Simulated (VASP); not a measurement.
**Si7WO16 (a cell with a defect): single point with PBE**

Si7WO16 (a cell with a defect):

```
Si W O
1.0
     0.00000    5.08139    7.09441
     5.08139    0.00000    7.09441
     5.08139    5.08139    0.00000
Si W O
7 1 16
Direct
  0.24818 0.25163 0.44923
  0.75296 0.74789 0.94861
  0.04174 0.68798 0.15318
  0.59018 0.15183 0.60573
  0.41075 0.84782 0.34724
  0.95927 0.31162 0.88256
  0.00039 0.99984 0.30689
  0.50045 0.49993 0.80028
  0.11104 0.21630 0.67624
  0.58128 0.73810 0.15329
  0.48279 0.32640 0.75509
  0.96060 0.85655 0.27266
  0.42026 0.26118 0.47194
  0.89063 0.78278 0.00281
  0.20709 0.85464 0.40565
  0.72858 0.35931 0.89884
  0.03965 0.14380 0.09001
  0.51783 0.67372 0.56405
  0.36917 0.05958 0.33652
  0.90401 0.53222 0.86456
  0.27281 0.63992 0.98709
  0.79428 0.14440 0.46798
  0.09681 0.46760 0.30104
  0.63119 0.94034 0.76547
```

```
Program                : VASP 6.6.1
Task                   : single point
Functional             : PBE
Potentials or basis    : VASP PAW PBE potentials, release 64 (Si, W_sv, O)
Cutoff                 : 520 eV
k mesh                 : 1 × 1 × 1, shifted
Occupations            : gaussian, width 0.01 eV
Spin                   : no spin polarisation
Dipole correction      : no
Charge                 : 2
Further INCAR settings : ALGO = Normal; EDIFF = 1e-06; NBANDS = 87; NELECT = 136.0
```

```
Largest force : 0.423 eV/Å
```

Forces in eV/Å, atoms in the order of the input:
```
Si  -0.028 -0.008  0.003
Si  -0.005 -0.027 -0.004
Si   0.009 -0.017  0.039
Si   0.059 -0.021 -0.016
Si  -0.024  0.061  0.013
Si  -0.022  0.009 -0.037
Si   0.006  0.008  0.000
W    0.000  0.010 -0.006
O   -0.002 -0.002  0.016
O   -0.014  0.001  0.028
O   -0.265 -0.071 -0.267
O    0.006  0.004  0.022
O    0.000 -0.015 -0.031
O   -0.005 -0.004 -0.015
O    0.005 -0.010 -0.012
O   -0.050  0.374  0.187
O    0.001  0.004 -0.019
O   -0.066 -0.267  0.264
O    0.021  0.002  0.011
O    0.018 -0.014 -0.004
O    0.376 -0.056 -0.186
O   -0.014  0.002  0.013
O   -0.010  0.013  0.005
O    0.004  0.022 -0.004
```

Levels at points of the mesh, in eV from the Fermi level:
| k point | band 64 | band 65 | band 66 | band 67 | band 68 | band 69 | band 70 | band 71 | band 72 | band 73 |
| --- | --- | --- | --- | --- | --- | --- | --- | --- | --- | --- |
| (0.25, 0.25, 0.25) | -0.73 | -0.71 | -0.50 | -0.46 | -0.24 | 3.08 | 3.27 | 4.56 | 4.85 | 4.96 |

Run time: 3.9 min on 1 thread of Intel(R) Xeon(R) Platinum 8488C (Sapphire Rapids) (shared host), peak memory 0.63 GiB.

Caveat: the k points lie up to 0.98 Å⁻¹ apart; the cell carries a net charge on a neutralising background, which shifts energy and pressure; the cell is charged against a uniform background, so pressure and absolute levels hang on convention; spin-orbit coupling is left out, which moves the levels of the heavy elements.
